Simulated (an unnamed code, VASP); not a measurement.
## BeTe: VASP beside the unnamed code

Aim: how closely do two programs agree when they are given the same cell, functional and k mesh? The cell is taken from a series of VASP runs on this material, whose earlier steps may have relaxed, scaled or displaced it; both programs get it as it stands.

Program: the unnamed code. Level of theory: plane waves, with VASP 6.6.1 beside it; band structure at PBE, band structure at r2SCAN and band structure at LDA, spin-orbit coupling. Results are calculated unless marked as measured.

### 1. The structure

It takes space group F-43m (No. 216, cubic). The conventional cell has a = 5.663 Å, b = 5.663 Å, c = 5.663 Å, α = 90.00°, β = 90.00°, γ = 90.00°. Nearest to Te lie 4 Be at 2.45 Å. Nearest to Be lie 4 Te at 2.45 Å. Farther neighbours and most contacts between anions are not listed.

Coordinates:

```cif
data_structure
_symmetry_space_group_name_H-M 'P 1'
_symmetry_Int_Tables_number 1
_cell_length_a 4.0043
_cell_length_b 4.0043
_cell_length_c 4.0043
_cell_angle_alpha 60.000
_cell_angle_beta 60.000
_cell_angle_gamma 60.000
_cell_volume 45.40
loop_
_atom_site_label
_atom_site_type_symbol
_atom_site_fract_x
_atom_site_fract_y
_atom_site_fract_z
_atom_site_occupancy
Te1 Te 0.25000 0.25000 0.25000 1
Be2 Be 0.00000 0.00000 0.00000 1
```

### 2. The unnamed code: band structure, PBE

The unnamed code runs on its default PAW (the set named soft_2) files.

The same path points are solved in both programs, so levels can be compared one by one.

Contents of input.yaml:

```yaml
crystal:
  lattice:
    - [0.0, 2.8314587876, 2.8314587876]
    - [2.8314587876, 0.0, 2.8314587876]
    - [2.8314587876, 2.8314587876, 0.0]
  atoms:
    - { symbol: Te, position: [0.25, 0.25, 0.25] }
    - { symbol: Be, position: [0.0, 0.0, 0.0] }
hamiltonian:
  xc: pbe
  pseudopotentials: { kind: paw }
kpoints:
  mp_grid: { grid: [6, 6, 6] }
  band_path:
    path:
      - [0.0, 0.0, 0.0]
      - [0.16667, 0.0, 0.16667]
      - [0.33333, 0.0, 0.33333]
      - [0.5, 0.0, 0.5]
      - [0.5, 0.08333, 0.58333]
      - [0.5, 0.19444, 0.69444]
      - [0.5, 0.25, 0.75]
      - [0.45833, 0.29167, 0.75]
      - [0.40278, 0.34722, 0.75]
      - [0.375, 0.375, 0.75]
      - [0.20833, 0.20833, 0.41667]
      - [0.08333, 0.08333, 0.16667]
      - [0.0, 0.0, 0.0]
      - [0.22222, 0.22222, 0.22222]
      - [0.38889, 0.38889, 0.38889]
      - [0.51389, 0.47222, 0.51389]
      - [0.55556, 0.38889, 0.55556]
      - [0.61111, 0.27778, 0.61111]
      - [0.61111, 0.25, 0.63889]
      - [0.56944, 0.25, 0.68056]
      - [0.51389, 0.25, 0.73611]
      - [0.5, 0.27778, 0.72222]
      - [0.5, 0.38889, 0.61111]
      - [0.5, 0.47222, 0.52778]
      - [0.48611, 0.48611, 0.52778]
      - [0.43056, 0.43056, 0.63889]
      - [0.38889, 0.38889, 0.72222]
      - [0.59722, 0.19444, 0.59722]
      - [0.55556, 0.11111, 0.55556]
      - [0.5, 0.0, 0.5]
    npoints: 1
scf:
  occupations: { method: gaussian, width: 0.03 }
  n_extra_bands: 7
output:
  forces: true
  stress: true
  eigenvalues: true
  write_density: true
  write_potential: true
  elf: true
  volumetric_format: npy
```

The run is started by

```console
$ dft run input.yaml --threads 2 --pin off --max-ram 4608MiB --backend cpu --events-out ev --progress --plain --runs-dir out
```

Numbers of over 12 decimals in the logs are rounded to 6 here.

Log:

```text
scf.n_extra_bands = 7 over 9 filled bands (N_el = 18.0): the run solves 16 bands
Engine: dft, x86_64-unknown-linux-gnu
Pseudopotentials: kind: paw
Pseudopotential: Te, paw, valence charge 16, recommended cutoff 420 eV (normal), Te.paw
Pseudopotential: Be, paw, valence charge 2, recommended cutoff 420 eV (normal), Be.paw
Functional definition: PBE
  parameter kappa = 0.804
  parameter beta = 0.066725
  exchange = pbe_x(kappa = kappa, mu = beta*pi^2/3)
  correlation = pbe_c(beta = beta)
Crystal: 2 atoms, lattice volume = 45.401 Å³
Basis set: ecut = 420 eV, 893 PW (Γ), exchange–correlation on 54×54×54 points (8 copies of the dense FFT grid, shifted against one another)
Bands: 16, of which v1, the nominal top of the filled ones, is band 9 counted from 1 (8 counted from 0)
Symmetry: 24 space group operations
Space group: F-43m (ITA 216), of the structure as read, at distance tolerance 3.6e-5 Å
k-points: 16 of 216 (time reversal used)
Non-local potential: Te, projectors of the file, l = 0: 2, l = 1: 2, l = 2: 2, l = 3: 2
Non-local potential: Be, projectors of the file, l = 0: 2, l = 1: 2, l = 2: 1
PAW form: soft (Blöchl's): semilocal exchange-correlation on the pseudo side does not see the compensation charge
PAW one-centre angular grid: Te, 590 points (default); XC on 64 Gauss nodes
PAW one-centre angular grid: Be, 110 points (default); XC on 64 Gauss nodes
Initial density: superposition of atomic densities (neutral atoms: chi_scale 0, normalization atom), corrected by the library's trained network
Initial wavefunctions: pseudopotential atomic-orbital guess
Functional: x = pbe(κ = 0.804, μ = 0.219515), c = pbe(β = 0.066725)
SCF iter   1: F=—  HF=-7073.439352 eV  |F-HF|=—  |Δ(HF+E_count)|=         —  Δρ=6.33e-4  dr2=2.86e-4  ethr=1.77e-3  ⟨swp⟩=6.9  Hψ=1591  notcnv=0  defer=4
preconditioner: auto → none  [insulator: Δε(μ)=2.029 eV  Ē_g=12.505 eV  σ=0.030 eV  W_gap=1.00  n_scr=14 (ndim 8)  ℏωp=15.6 eV  f_vac=0.010  D(μ)=0.00/eV (n_scr^D=0)  ε∞_Penn≈2.6]
SCF iter   2: F=—  HF=-7073.439197 eV  |F-HF|=—  |Δ(HF+E_count)|=   1.54e-4  Δρ=4.45e-4  dr2=1.46e-4  ethr=1.59e-6  ⟨swp⟩=2.2  Hψ=555  notcnv=0  defer=16
SCF iter   3: F=—  HF=-7073.439154 eV  |F-HF|=—  |Δ(HF+E_count)|=   4.30e-5  Δρ=2.25e-4  dr2=2.35e-5  ethr=8.13e-7  ⟨swp⟩=2.2  Hψ=276  notcnv=0  defer=16
SCF iter   4: F=—  HF=-7073.439202 eV  |F-HF|=—  |Δ(HF+E_count)|=   4.77e-5  Δρ=1.54e-4  dr2=2.09e-5  ethr=1.30e-7  ⟨swp⟩=2.0  Hψ=357  notcnv=0  defer=16
SCF iter   5: F=—  HF=-7073.439197 eV  |F-HF|=—  |Δ(HF+E_count)|=   4.58e-6  Δρ=9.99e-5  dr2=8.75e-6  ethr=1.16e-7  ⟨swp⟩=1.0  Hψ=213  notcnv=0  defer=16
SCF iter   6: F=—  HF=-7073.439194 eV  |F-HF|=—  |Δ(HF+E_count)|=   3.07e-6  Δρ=3.48e-5  dr2=1.08e-6  ethr=4.86e-8  ⟨swp⟩=2.1  Hψ=273  notcnv=0  defer=16
SCF iter   7: F=—  HF=-7073.439194 eV  |F-HF|=—  |Δ(HF+E_count)|=   3.73e-7  Δρ=1.17e-5  dr2=1.17e-7  ethr=6.00e-9  ⟨swp⟩=2.2  Hψ=271  notcnv=0  defer=16
SCF iter   8: F=-7073.439194 eV  HF=-7073.439194 eV  |F-HF|=1.37e-10  |Δ(HF+E_count)|=   4.70e-8  Δρ=5.12e-7  dr2=1.99e-10  ethr=5.56e-10  ⟨swp⟩=12.0  Hψ=1585  notcnv=0
SCF 1 converged in 8 iterations: F = -7073.439194 eV  dr2 = 1.99e-10
  greatest PAW one-centre occupation: 0.998 electrons in one spin orbital (limit 2), on the Te atom at site 0 (counted from 0), in its partial waves of l = 2
NSCF: frozen V_eff on 30 k-points
SCF converged after 8 iterations
Free energy (F): -7073.439194 eV
Harris-Foulkes:  -7073.439194 eV  (|F-HF|=1.37e-10)
Internal energy: -7073.439194 eV  (E = F + TS)
E sigma→0 (E₀):  -7073.439194 eV
Fermi energy:    8.206093 eV
--- Per-component energies (eV) ---
  E_band       = -271.058355
  E_kinetic    = 199.449333
  E_local      = -1383.297615  (includes V_loc(G=0)·N_el)
  E_nonlocal   = -305.160028
  E_hartree    = 862.371367
  E_xc         = -143.200711
  E_vxc        = -123.918475  (∫ρ·V_xc dr)
  E_paw        = -4722.760139  (= ΣΔE_a)
  E_vpaw       = -382.873661  (= ΣTr[D̂ρ^β])
  E_aug_tail   = -0.000187  (compensation charges beyond the density's cutoff)
  E_ewald      = -1580.841214
  E_smearing   = -0.000000  (= −TS)
  E_closure    = -0.000000  (closes the sum)
  Σ components = -7073.439194   (vs F -7073.439194, Δ=0.00e0)
--- Forces (eV/Å), atoms counted from 1 ---
  atom   1  Te     0.00000000     0.00000000     0.00000000
  atom   2  Be     0.00000000    -0.00000000     0.00000000
  max |Σ_I F_I| component: 3.16e-16 eV/Å
--- Stress (GPa, compression-positive) ---
        0.066713      -0.000000       0.000000
        0.000000       0.066713       0.000000
       -0.000000       0.000000       0.066713
  P = ⅓ Tr σ = 0.0667 GPa (0.667 kbar)
--- Band table (eV; the first three rows and the last of 16) ---
  k-point 0: bands = [... 5 lower, -4.9971, 7.1930, 7.1930, 7.1930, 10.8328, 10.8328, 10.8328, 10.8982, ... 3 higher]
  k-point 1: bands = [... 5 lower, -4.7451, 5.2363, 6.8262, 6.8262, 10.6385, 11.3642, 11.3642, 12.8862, ... 3 higher]
  k-point 2: bands = [... 5 lower, -4.1178, 2.8238, 6.2986, 6.2986, 10.3488, 11.8302, 11.8302, 14.9425, ... 3 higher]
  k-point 15: bands = [... 5 lower, -3.1985, 2.4980, 3.8922, 4.1901, 10.9290, 11.4864, 14.4945, 14.7837, ... 3 higher]
```

Run time: 1.7 s. Hardware: 2 threads of Intel Xeon 6975P-C (Granite Rapids), shared host; peak memory 0.36 GiB.

### 3. VASP: band structure, PBE

The same cell, functional, mesh and smearing now go to VASP, with its own data sets and cutoff.

Lines of VASP's logs that name or quote its potential files are left out.

Contents of INCAR:

```
SYSTEM = BeTe
PREC = Accurate
ENCUT = 350
EDIFF = 1E-06
NELM = 100
ISMEAR = 0
SIGMA = 0.03
LREAL = .FALSE.
ALGO = Normal
GGA = PE
NBANDS = 16
LORBIT = 11
LWAVE = .FALSE.
LCHARG = .FALSE.
KPAR = 4
```

Contents of POSCAR:

```
BeTe
1.0
    0.0000000000      2.8314587876      2.8314587876
    2.8314587876      0.0000000000      2.8314587876
    2.8314587876      2.8314587876      0.0000000000
Te Be
1 1
Direct
    0.2500000000      0.2500000000      0.2500000000
    0.0000000000      0.0000000000      0.0000000000
```

Contents of KPOINTS:

```
Automatic mesh
0
Gamma
6 6 6
0 0 0
```

Contents of KPOINTS_OPT:

```
Line mode
10
Line-mode
Reciprocal
  0.00000000   0.00000000   0.00000000 GAMMA
  0.50000000   0.00000000   0.50000000 X

  0.50000000   0.00000000   0.50000000 X
  0.50000000   0.25000000   0.75000000 W

  0.50000000   0.25000000   0.75000000 W
  0.37500000   0.37500000   0.75000000 K

  0.37500000   0.37500000   0.75000000 K
  0.00000000   0.00000000   0.00000000 GAMMA

  0.00000000   0.00000000   0.00000000 GAMMA
  0.50000000   0.50000000   0.50000000 L

  0.50000000   0.50000000   0.50000000 L
  0.62500000   0.25000000   0.62500000 U

  0.62500000   0.25000000   0.62500000 U
  0.50000000   0.25000000   0.75000000 W

  0.50000000   0.25000000   0.75000000 W
  0.50000000   0.50000000   0.50000000 L

  0.50000000   0.50000000   0.50000000 L
  0.37500000   0.37500000   0.75000000 K

  0.62500000   0.25000000   0.62500000 U
  0.50000000   0.00000000   0.50000000 X
```

The projector-augmented-wave data sets are Te and Be (PBE family, release 64).

The run is started by

```console
$ mpirun -np 4 vasp_std
```

Log:

```text
[banner, memory and clock lines left out]
running    4 mpi-ranks, on    1 nodes
 distrk:  each k-point on    1 cores,    4 groups
 distr:  one band on    1 cores,    1 groups

 POSCAR found type information on POSCAR TeBe
 POSCAR found :  2 types and       2 ions
 LDA part: xc-table for (Slater+PW92), standard interpolation
 POSCAR, INCAR and KPOINTS ok, starting setup
 FFT: planning ... GRIDC
 FFT: planning ... GRID_SOFT
 FFT: planning ... GRID
 WAVECAR not read
 entering main loop
       N       E                     dE             d eps       ncg     rms          rms(c)
DAV:   1     0.140422900516E+02    0.14042E+02   -0.24337E+03   512   0.293E+02
DAV:   2    -0.692591760899E+01   -0.20968E+02   -0.20181E+02   712   0.666E+01
DAV:   3    -0.772939034559E+01   -0.80347E+00   -0.80256E+00   648   0.124E+01
DAV:   4    -0.773878674966E+01   -0.93964E-02   -0.93961E-02   704   0.151E+00
DAV:   5    -0.773898108011E+01   -0.19433E-03   -0.19433E-03   640   0.212E-01    0.402E+00
DAV:   6    -0.764405664514E+01    0.94924E-01   -0.97284E-02   664   0.899E-01    0.241E+00
DAV:   7    -0.761569492287E+01    0.28362E-01   -0.82787E-02   656   0.930E-01    0.459E-01
DAV:   8    -0.761652919200E+01   -0.83427E-03   -0.55111E-03   640   0.306E-01    0.770E-02
DAV:   9    -0.761677576698E+01   -0.24657E-03   -0.32065E-04   608   0.753E-02    0.372E-02
DAV:  10    -0.761685254190E+01   -0.76775E-04   -0.84799E-05   608   0.357E-02    0.169E-02
DAV:  11    -0.761685358367E+01   -0.10418E-05   -0.21221E-06   712   0.625E-03    0.111E-02
DAV:  12    -0.761685611296E+01   -0.25293E-05   -0.50804E-06   544   0.918E-03    0.442E-03
DAV:  13    -0.761685622204E+01   -0.10907E-06   -0.32560E-08   560   0.839E-04
   1 F= -.76168562E+01 E0= -.76168562E+01  d E =-.818567E-12
 Start KPOINTS_OPT (optional k-point list driver)
k-point batch [1-16\100]
       N       E                     dE             ncg
DAV:   1     0.381623416421E+03   -0.20825E+04      512
DAV:   2     0.521255467911E+02   -0.32950E+03      688
DAV:   3     0.392791452270E+02   -0.12846E+02      664
DAV:   4     0.391214105567E+02   -0.15773E+00      704
DAV:   5     0.391184965383E+02   -0.29140E-02      656
DAV:   6     0.391184133838E+02   -0.83155E-04      696
DAV:   7     0.391184107218E+02   -0.26619E-05      680
DAV:   8     0.391184106470E+02   -0.74845E-07      552
[...]
k-point batch [97-100\100]
       N       E                     dE             ncg
DAV:   1     0.288277130682E+04   -0.90187E+03      128
DAV:   2     0.280070248884E+04   -0.82069E+02      192
DAV:   3     0.279803190815E+04   -0.26706E+01      160
DAV:   4     0.279799553612E+04   -0.36372E-01      184
DAV:   5     0.279799482460E+04   -0.71152E-03      176
DAV:   6     0.279799480226E+04   -0.22345E-04      192
DAV:   7     0.279799480149E+04   -0.76888E-06      152
```

OUTCAR, selected parts (step 3):

```text
ion  position               nearest neighbor table
   1  0.250  0.250  0.250-   2 2.45   2 2.45   2 2.45   2 2.45
   2  0.000  0.000  0.000-   1 2.45   1 2.45   1 2.45   1 2.45

  LATTYP: Found a face centered cubic cell.
 ALAT       =     5.6629175752

 Subroutine GETGRP returns: Found 24 space group operations
 (whereof 24 operations were pure point group operations)

The static configuration has the point symmetry T_d .

 Found     16 irreducible k-points:

   k-points           NKPTS =     16   k-points in BZ     NKDIM =     16   number of bands    NBANDS=     16

   dimension x,y,z NGX =    24 NGY =   24 NGZ =   24
   dimension x,y,z NGXF=    48 NGYF=   48 NGZF=   48

   ENCUT  =  350.0 eV  25.72 Ry    5.07 a.u.   6.11  6.11  6.11*2*pi/ulx,y,z

   NELECT =       8.0000    total number of electrons

 k-points in reciprocal lattice and weights: Automatic mesh
   0.00000000  0.00000000  0.00000000       0.005
   0.16666667  0.00000000  0.00000000       0.037
   0.33333333  0.00000000  0.00000000       0.037
   0.50000000  0.00000000  0.00000000       0.019
   0.16666667  0.16666667  0.00000000       0.028
   0.33333333  0.16666667  0.00000000       0.111
   0.50000000  0.16666667  0.00000000       0.111
  -0.33333333  0.16666667  0.00000000       0.111
  -0.16666667  0.16666667  0.00000000       0.056
[...]
-0.33333333  0.33333333  0.16666667       0.111
  -0.33333333  0.50000000  0.16666667       0.056

 average (electrostatic) potential at core
       1 -88.9211       2 -34.9897

 E-fermi :   5.0495

 k-point     1 :       0.0000    0.0000    0.0000
  band No.  band energies     occupation
      1      -7.2734      2.00000
      2       4.9171      2.00000
      3       4.9171      2.00000
      4       4.9171      2.00000
      5       8.5373      0.00000
      6       8.5373      0.00000
      7       8.5373      0.00000
      8       8.6179      0.00000
      9      13.2075      0.00000
    ...

 k-point     2 :       0.1667    0.0000    0.0000
  band No.  band energies     occupation
      1      -7.0209      2.00000
      2       2.9562      2.00000
      3       4.5489      2.00000
      4       4.5489      2.00000
      5       8.3492      0.00000
      6       9.0678      0.00000
      7       9.0678      0.00000
      8      10.6014      0.00000
      9      13.8333      0.00000
    ...

 k-point     3 :       0.3333    0.0000    0.0000
  band No.  band energies     occupation
      1      -6.3922      2.00000
      2       0.5404      2.00000
      3       4.0198      2.00000
      4       4.0198      2.00000
      5       8.0604      0.00000
      6       9.5297      0.00000
      7       9.5297      0.00000
      8      12.6538      0.00000
      9      14.2010      0.00000
    ...

  Total        0.0581750      0.0581750      0.0581750      0.0000000      0.0000000     -0.0000000
  in kB        2.0529856      2.0529856      2.0529856      0.0000000      0.0000000     -0.0000000
  external PRESSURE =       2.0529856 kB  Pullay stress =       0.0000000 kB

  energy-cutoff  :      350.00
  volume of cell :       45.40
      direct lattice vectors                 reciprocal lattice vectors
     0.000000000  2.831458788  2.831458788    -0.176587419  0.176587419  0.176587419
     2.831458788  0.000000000  2.831458788     0.176587419 -0.176587419  0.176587419
     2.831458788  2.831458788  0.000000000     0.176587419  0.176587419 -0.176587419

 POSITION                                       TOTAL-FORCE (eV/Angst)
 -----------------------------------------------------------------------------------
      1.41573      1.41573      1.41573        -0.000000     -0.000000     -0.000000
      0.00000      0.00000      0.00000         0.000000      0.000000      0.000000
 -----------------------------------------------------------------------------------
    total drift:                                0.000000      0.000000      0.000000

  FREE ENERGIE OF THE ION-ELECTRON SYSTEM (eV)
  ---------------------------------------------------
  free  energy   TOTEN  =        -7.6168562220 eV

  energy  without entropy=       -7.6168562220  energy(sigma->0) =       -7.61685622

 total charge
# of ion       s       p       d       tot
------------------------------------------
    1        1.331   2.134   0.032   3.497
    2        0.370   0.556   0.000   0.926
--------------------------------------------------
tot          1.702   2.690   0.032   4.423

[... 3 further parts left out ...]
```

The run ends at a pressure of 0.21 GPa.

### 4. Comparison

Known differences besides the potentials themselves: the data sets hold 18 valence electrons in the unnamed code (default PAW (the set named soft_2) files) and 8 in VASP; the cutoff is 420 eV in the unnamed code and 350 eV in VASP; VASP leaves aspherical gradient terms in its spheres out (LASPH is not set), the unnamed code keeps them. Total energies have different zeros and are not compared.

Both answers:

```tsv
quantity	unnamed code	VASP	difference
pressure (GPa)	0.07	0.21	-0.14
gap over the path points (eV)	2.026	2.012	+0.015
```

Levels at points of the path, from each program's valence-band top (eV; 3 filled, then empty):

```tsv
k (reciprocal lattice)	unnamed code	VASP
0.000 0.000 0.000	0.00 0.00 0.00 3.64 3.64 3.64	0.00 0.00 0.00 3.62 3.62 3.62
0.167 0.000 0.167	-1.68 -0.98 -0.98 3.06 4.95 5.14	-1.68 -0.98 -0.98 3.04 4.93 5.12
0.333 0.000 0.333	-3.93 -2.15 -2.15 2.31 3.52 7.76	-3.93 -2.15 -2.15 2.29 3.50 7.73
0.500 0.000 0.500	-5.02 -2.58 -2.58 2.03 2.70 9.64	-5.03 -2.58 -2.58 2.01 2.69 9.60
0.500 0.083 0.583	-4.93 -2.81 -2.73 2.51 3.15 8.98	-4.94 -2.82 -2.74 2.49 3.13 8.96
0.500 0.194 0.694	-4.61 -3.45 -3.07 4.26 4.77 6.67	-4.62 -3.46 -3.08 4.24 4.74 6.65
0.500 0.250 0.750	-4.51 -3.60 -3.12 5.30 5.54 5.59	-4.51 -3.61 -3.13 5.28 5.52 5.56
0.458 0.292 0.750	-4.56 -3.65 -2.88 4.18 5.44 6.36	-4.57 -3.66 -2.88 4.16 5.41 6.34
0.403 0.347 0.750	-4.66 -3.76 -2.29 2.93 5.29 7.54	-4.67 -3.77 -2.29 2.92 5.26 7.51
0.375 0.375 0.750	-4.67 -3.78 -2.17 2.74 5.27 7.85	-4.68 -3.79 -2.18 2.73 5.25 7.82
```

Among the levels compared at these points, filled levels agree within 9 meV and empty ones within 40 meV.

[end of part 1 of 2]

[Lines on the potential files, build, host, timing and source positions are cut from VASP's logs without a mark.]

[Logs are printed without paths, hosts, clocks, repeated set-up lines and the standing remarks that a program may print on its own settings, such as how far it seeks lower states.]

[Hosts, paths, dates, database ids (printed as entryN), source tags and the programs' standing remarks are cut or masked in the printed files.]
